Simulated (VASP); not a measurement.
# In2Ge2O7 (C2/m) in VASP: single point with r2SCAN

Aim: the single point of In2Ge2O7 with r2SCAN.

All numbers are computed with VASP 6.6.1; they aren't measurements. Logs are shortened: lines on timing, memory, paths and dates and some standing lists are left out, and cuts for length are marked.

### Step 1. The cell of the first run

Symmetry: C2/m, No. 12, monoclinic system. The conventional cell has a = 6.569 Å, b = 8.642 Å, c = 4.843 Å, α = 90.00°, β = 102.51°, γ = 90.00°. Within 2.8 Å of In (site symmetry 2) lie 6 O at 2.08 to 2.19 Å. Within 2.3 Å of Ge (site symmetry m) lie 4 O at 1.71 to 1.73 Å. Within 2.3 Å of O (site symmetry 2/m) lie 2 Ge at 1.71 Å. Within 2.3 Å of O (site symmetry m) lie 1 Ge at 1.73 Å and 2 In at 2.14 Å. O (site symmetry 1) has 1 Ge at 1.73 Å and 2 In at 2.08 to 2.19 Å within 2.3 Å.

### Step 2. Single point, r2SCAN

Contents of POSCAR:

```
In2Ge2O7
1.0
    3.2843503100     -4.3209906300     -0.0108685700
    3.2843503100      4.3209906300     -0.0108685700
   -1.0333886900      0.0000000000      4.7311482000
In Ge O
2 2 7
Direct
    0.3040416389      0.6959583611      0.5000000000
    0.6959583611      0.3040416389      0.5000000000
    0.2376828472      0.2376828472      0.9092406617
    0.7623171528      0.7623171528      0.0907593383
    0.0000000000      0.0000000000      0.0000000000
    0.4124904373      0.4124904373      0.2316649318
    0.5875095627      0.5875095627      0.7683350682
    0.4137478687      0.0745070966      0.7196945311
    0.9254929034      0.5862521313      0.2803054689
    0.5862521313      0.9254929034      0.2803054689
    0.0745070966      0.4137478687      0.7196945311
```

Contents of INCAR.step1:

```
ALGO     = Normal         # electronic algorithm
EDIFF    = 1E-4           # SCF threshold, eV
ENCUT    = 520            # plane-wave cutoff, eV
GGA      = PE             # functional
ISMEAR   = -1             # smearing method
LASPH    = T              # aspherical terms in the spheres
LCHARG   = F              # write CHGCAR
LREAL    = F              # projectors in reciprocal space
LWAVE    = T              # write WAVECAR
NBANDS   = 59             # bands
NELM     = 60             # most SCF steps
PREC     = Accurate       # precision mode
SIGMA    = 0.02           # smearing width, eV
```

Contents of INCAR.step2:

```
ALGO     = Normal         # electronic algorithm
EDIFF    = 1E-6           # SCF threshold, eV
ENCUT    = 520            # plane-wave cutoff, eV
ISIF     = 2              # what is computed and relaxed
ISMEAR   = -1             # smearing method
ISTART   = 1            
LASPH    = T              # aspherical terms in the spheres
LCHARG   = F              # write CHGCAR
LMIXTAU  = T            
LREAL    = F              # projectors in reciprocal space
LWAVE    = F              # write WAVECAR
METAGGA  = R2SCAN         # meta-GGA
NBANDS   = 59             # bands
NELM     = 60             # most SCF steps
PREC     = Accurate       # precision mode
SIGMA    = 0.02           # smearing width, eV
```

Contents of KPOINTS:

```
k-points
0
Gamma
  4 4 6
```

Potentials or basis: VASP PAW PBE potentials, release 64 (In_d, Ge_d, O).

On the command line:

```sh
$ cat potpaw_PBE.64/In_d/POTCAR potpaw_PBE.64/Ge_d/POTCAR potpaw_PBE.64/O/POTCAR > POTCAR
$ cp INCAR.step1 INCAR
$ mpirun -np 1 vasp_std > vasp.out
$ cp INCAR.step2 INCAR
$ mpirun -np 1 vasp_std > vasp.out
```

OUTCAR:

```text
EDIFF = 1E-6
   ENCUT = 520
   ISIF = 2
   ISMEAR = -1
   ISTART = 1
   LASPH = T
   LREAL = F
   METAGGA = R2SCAN
   NELM = 60
   PREC = Accurate

 ion  position               nearest neighbor table
   1  0.304  0.696  0.500-   9 2.08   8 2.08   6 2.14   7 2.14  10 2.19  11 2.19   3 3.35   4 3.35
                             2 3.39   2 3.41   2 3.41   3 3.45   4 3.45   3 3.45   4 3.45
   2  0.696  0.304  0.500-  10 2.08  11 2.08   6 2.14   7 2.14   9 2.19   8 2.19   3 3.35   4 3.35
                             1 3.39   1 3.41   1 3.41   3 3.45   4 3.45   3 3.45   4 3.45
   3  0.238  0.238  0.909-   5 1.71   6 1.73   8 1.73  11 1.73   1 3.35   2 3.35   1 3.45   2 3.45
                             1 3.45   2 3.45
   4  0.762  0.762  0.091-   5 1.71   7 1.73   9 1.73  10 1.73   1 3.35   2 3.35   1 3.45   2 3.45
                             1 3.45   2 3.45
   5  0.000  0.000  0.000-   3 1.71   4 1.71
   6  0.412  0.412  0.232-   3 1.73   2 2.14   1 2.14
   7  0.588  0.588  0.768-   4 1.73   2 2.14   1 2.14
   8  0.414  0.075  0.720-   3 1.73   1 2.08   2 2.19
   9  0.925  0.586  0.280-   4 1.73   1 2.08   2 2.19
  10  0.586  0.925  0.280-   4 1.73   2 2.08   1 2.19
  11  0.075  0.414  0.720-   3 1.73   2 2.08   1 2.19

  LATTYP: Found a base centered monoclinic cell.
 ALAT       =     6.5687365862
 B/A-ratio  =     1.3156230497
 C/A-ratio  =     0.7372332365
 COS(beta)  =    -0.2166232108

  Lattice vectors:

 A1 = (   3.2843503100,  -4.3209906300,  -0.0108685700)
 A2 = (   3.2843503100,   4.3209906300,  -0.0108685700)
 A3 = (  -1.0333886900,   0.0000000000,   4.7311482000)

Analysis of symmetry for initial positions (statically):
=====================================================================
 Subroutine PRICEL returns:
 Original cell was already a primitive cell.

 Routine SETGRP: Setting up the symmetry group for a
 base centered monoclinic supercell.

 Subroutine GETGRP returns: Found  4 space group operations
 (whereof  4 operations were pure point group operations)
 out of a pool of  4 trial point group operations.

The static configuration has the point symmetry C_2h.

Analysis of symmetry for dynamics (positions and initial velocities):
=====================================================================
 Subroutine PRICEL returns:
 Original cell was already a primitive cell.

 Routine SETGRP: Setting up the symmetry group for a
 base centered monoclinic supercell.

 Subroutine GETGRP returns: Found  4 space group operations
 (whereof  4 operations were pure point group operations)
 out of a pool of  4 trial point group operations.

The dynamic configuration has the point symmetry C_2h.

 Subroutine INISYM returns: Found  4 space group operations
 (whereof  4 operations are pure point group operations),
 and found     1 'primitive' translations

----------------------------------------------------------------------------------------

                                     Primitive cell

  volume of cell :     134.1885

  direct lattice vectors                    reciprocal lattice vectors
     3.284350310 -4.320990630 -0.010868570     0.152347227 -0.115714206  0.033276045
     3.284350310  4.320990630 -0.010868570     0.152347227  0.115714206  0.033276045
    -1.033388690  0.000000000  4.731148200     0.000699955  0.000000000  0.211518068

  length of vectors
     5.427525689  5.427525689  4.842690933     0.194182261  0.194182261  0.211519226

  position of ions in fractional coordinates (direct lattice)
     0.304041639  0.695958361  0.500000000
     0.695958361  0.304041639  0.500000000
     0.237682847  0.237682847  0.909240662
     0.762317153  0.762317153  0.090759338
     0.000000000  0.000000000  0.000000000
     0.412490437  0.412490437  0.231664932
     0.587509563  0.587509563  0.768335068
     0.413747869  0.074507097  0.719694531
     0.925492903  0.586252131  0.280305469
     0.586252131  0.925492903  0.280305469
     0.074507097  0.413747869  0.719694531

  ion indices of the primitive-cell ions
   primitive index   ion index
                 1           1
                 2           2
                 3           3
                 4           4
                 5           5
                 6           6
                 7           7
                 8           8
                 9           9
                10          10
                11          11

----------------------------------------------------------------------------------------

 KPOINTS: k-points

Automatic generation of k-mesh.
 Grid dimensions read from file:
 generate k-points for:    4    4    6

 Generating k-lattice:

  Cartesian coordinates                     Fractional coordinates (reciprocal lattice)
     0.038086807 -0.028928552  0.008319011     0.250000000  0.000000000  0.000000000
     0.038086807  0.028928552  0.008319011     0.000000000  0.250000000  0.000000000
     0.000116659  0.000000000  0.035253011     0.000000000  0.000000000  0.166666667

  Length of vectors
     0.048545565  0.048545565  0.035253204

  Shift w.r.t. Gamma in fractional coordinates (k-lattice)
     0.000000000  0.000000000  0.000000000

 Subroutine IBZKPT returns following result:
 ===========================================

 Found     34 irreducible k-points:

 Following reciprocal coordinates:
            Coordinates               Weight
  0.000000  0.000000  0.000000      1.000000
  0.250000 -0.000000 -0.000000      4.000000
  0.500000 -0.000000 -0.000000      2.000000
  0.250000  0.250000 -0.000000      2.000000
  0.500000  0.250000 -0.000000      4.000000
 -0.250000  0.250000  0.000000      2.000000
[... 16 lines left out ...]
  0.500000  0.250000  0.333333      4.000000
 -0.250000  0.250000  0.333333      4.000000
 [... further k-points ...]
   k-points           NKPTS =     34   k-points in BZ     NKDIM =     34   number of bands    NBANDS=     59
   number of dos      NEDOS =    301   number of ions     NIONS =     11
   total plane-waves  NPLWV =  57600
   dimension x,y,z NGX =    40 NGY =   40 NGZ =   36
   dimension x,y,z NGXF=    80 NGYF=   80 NGZF=   72
   ions per type =               2   2   7
   NGX,Y,Z   is equivalent  to a cutoff of  12.25, 12.25, 12.36 a.u.
   NGXF,Y,Z  is equivalent  to a cutoff of  24.50, 24.50, 24.72 a.u.
 SYSTEM =  unknown system
   PREC   = accura    normal or accurate (medium, high low for compatibility)
   ISTART =      1    job   : 0-new  1-cont  2-samecut
   ICHARG =      0    charge: 1-file 2-atom 10-const
   ISPIN  =      1    spin polarized calculation?
   LNONCOLLINEAR =      F non collinear calculations
   LSORBIT =      F    spin-orbit coupling
   LASPH  =      T    aspherical Exc in radial PAW
   ENCUT  =  520.0 eV  38.22 Ry    6.18 a.u.  10.09 10.09  9.00*2*pi/ulx,y,z
   NELM   =     60;   NELMIN=  2; NELMDL=  0     # of ELM steps
   EDIFF  = 0.1E-05   stopping-criterion for ELM
   LREAL  =      F    real-space projection
   EDIFFG = 0.1E-04   stopping-criterion for IOM
   NSW    =      0    number of steps for IOM
   IBRION =     -1    ionic relax: 0-MD 1-quasi-New 2-CG
   NFREE  =      0    steps in history (QN), initial steepest desc. (CG)
   ISIF   =      2    stress and relaxation
   ISYM   =      2    0-nonsym 1-usesym 2-fastsym
   POTIM  = 0.5000    time-step for ionic-motion
   TEBEG  =    0.0;   TEEND  =   0.0 temperature during run
   PSTRESS=    0.0 pullay stress
   NELECT =      96.0000    total number of electrons
   NUPDOWN=      -1.0000    fix difference up-down
   EMIN   =  10.00;   EMAX   =-10.00  energy-range for DOS
   EFERMI =   0.00;   METHOD = LEGACY
   ISMEAR =    -1;   SIGMA  =   0.02  broadening in eV -4-tet -1-fermi 0-gaus
   EFERMI_NEDOS =   21; number of points for ismear=-14 and -15
   IALGO  =     38    algorithm
   IMIX   =      4    mixing-type and parameters
     AMIX     =   0.40;   BMIX     =  1.00
     AMIX_MAG =   1.60;   BMIX_MAG =  1.00
  volume/ion in A,a.u.               =      12.20        82.32
  Fermi-wavevector in a.u.,A,eV,Ry     =   1.464177  2.766893 29.168349  2.143813
  Thomas-Fermi vector in A             =   2.580184
   LORBIT       =      0    0 simple, 1 ext, 2 COOP (PROOUT), +10 PAW based schemes
   METAGGA = R2SCAN    functional components
   LHFCALC =     F    Hartree Fock is set to
   AEXX    =    0.0000 exact exchange contribution
   IVDW    =     0    specifies the selected vdW correction
   LEPSILON=     F    determine dielectric tensor
   LRPA    =     F    only Hartree local field effects (RPA)
 non-spin polarized calculation
  energy-cutoff  :      520.00
  volume of cell :      134.19
 maximum number of plane-waves:      3646
   NGX = 21   NGY = 21   NGZ = 17

 number of electron      96.0000081 magnetization

 Free energy of the ion-electron system (eV)
  ---------------------------------------------------
  ext. energy  EPLUGINS =         0.00000000
  ---------------------------------------------------
  free energy    TOTEN  =      -134.60695323 eV

  energy without entropy =     -134.60695323  energy(sigma->0) =     -134.60695323

 E-fermi :   3.8841     XC(G=0): -11.5537

 val. band max:        3.4241796415   @ k =  -0.0000  -0.0000   0.5000
 cond. band min:       6.6323824515   @ k =   0.0000   0.0000   0.0000
 fundamental gap:      3.2082028100
 Fermi energy:         3.8841353713

 k-point     1 :       0.0000    0.0000    0.0000
  band No.  band energies     occupation
      1     -20.3792      2.00000
      2     -20.1908      2.00000
      3     -20.1744      2.00000
      4     -20.1455      2.00000
      5     -20.1447      2.00000
      6     -20.1418      2.00000
[... 51 lines left out ...]
     58      15.5636      0.00000
     59      15.7094      0.00000

 k-point     2 :       0.2500   -0.0000   -0.0000
  band No.  band energies     occupation
      1     -20.3855      2.00000
      2     -20.1822      2.00000
      3     -20.1750      2.00000
      4     -20.1473      2.00000
      5     -20.1445      2.00000
      6     -20.1424      2.00000
[... 1360 lines left out ...]
      3     -20.1728      2.00000
      4     -20.1492      2.00000
      5     -20.1456      2.00000
      6     -20.1442      2.00000
[... 51 lines left out ...]
     58      14.8538      0.00000
     59      14.9959      0.00000

 [... further k-points ...]

------------------------ aborting loop because EDIFF is reached ----------------------------------------

  FORCE on cell =-STRESS in cart. coord.  units (eV):
  Direction    XX          YY          ZZ          XY          YZ          ZX
  --------------------------------------------------------------------------------------
  -------------------------------------------------------------------------------------
  Total       10.1278462      9.2804243     10.1061364      0.0000000      0.0000000      1.0674716
  in kB      120.9239595    110.8059531    120.6647491      0.0000000      0.0000000     12.7453452
  external PRESSURE =     117.4648873 kB  Pullay stress =       0.0000000 kB

 VOLUME and BASIS-vectors are now :
 -----------------------------------------------------------------------------
  energy-cutoff  :      520.00
  volume of cell :      134.19
      direct lattice vectors                 reciprocal lattice vectors
     3.284350310 -4.320990630 -0.010868570     0.152347227 -0.115714206  0.033276045
     3.284350310  4.320990630 -0.010868570     0.152347227  0.115714206  0.033276045
    -1.033388690  0.000000000  4.731148200     0.000699955  0.000000000  0.211518068

 POSITION                                       TOTAL-FORCE (eV/Angst)
 -----------------------------------------------------------------------------------
      2.76766      1.69347      2.35471         0.000000      0.027489      0.000000
      2.76766     -1.69347      2.35471        -0.000000     -0.027489      0.000000
      0.62167      0.00000      4.29659         0.032215     -0.000000     -0.012235
      4.91364      0.00000      0.41283        -0.032215     -0.000000      0.012235
      0.00000      0.00000      0.00000         0.000000     -0.000000      0.000000
      2.47013      0.00000      1.08707         0.051277     -0.000000      0.053845
      3.06519      0.00000      3.62234        -0.051277     -0.000000     -0.053845
      0.85988     -1.46586      3.39967         0.006622     -0.079225     -0.027530
      4.67544     -1.46586      1.30974        -0.006622     -0.079225      0.027530
      4.67544      1.46586      1.30974        -0.006622      0.079225      0.027530
      0.85988      1.46586      3.39967         0.006622      0.079225     -0.027530
 -----------------------------------------------------------------------------------
    total drift:                                0.000000     -0.000000     -0.000000

  FREE ENERGIE OF THE ION-ELECTRON SYSTEM (eV)
  ---------------------------------------------------
  free  energy   TOTEN  =      -134.6069532317 eV

  energy  without entropy=     -134.6069532317  energy(sigma->0) =     -134.60695323
```

It took 8.9 min on 1 thread of Intel Xeon 6975P-C (Granite Rapids), shared host; peak memory 0.39 GiB.

What came out:

- Free energy: -134.6070 eV
- Pressure: 11.7 GPa
- Largest force: 0.084 eV/Å
- Band gap on the k mesh: 3.21 eV, indirect (least direct gap 3.22 eV)

Forces on the atoms (eV/Å):
```
In   0.000  0.027  0.000
In   0.000 -0.027  0.000
Ge   0.032  0.000 -0.012
Ge  -0.032  0.000  0.012
O    0.000  0.000  0.000
O    0.051  0.000  0.054
O   -0.051  0.000 -0.054
O    0.007 -0.079 -0.028
O   -0.007 -0.079  0.028
O   -0.007  0.079  0.028
O    0.007  0.079 -0.028
```

Stress tensor (GPa, compression positive):
```
12.09  0.00  1.27
 0.00 11.08  0.00
 1.27  0.00 12.07
```

Caveat: the PAW data sets were made with another functional, which shifts forces and pressure a little; spin-orbit coupling is left out, which moves the levels of the heavy elements.
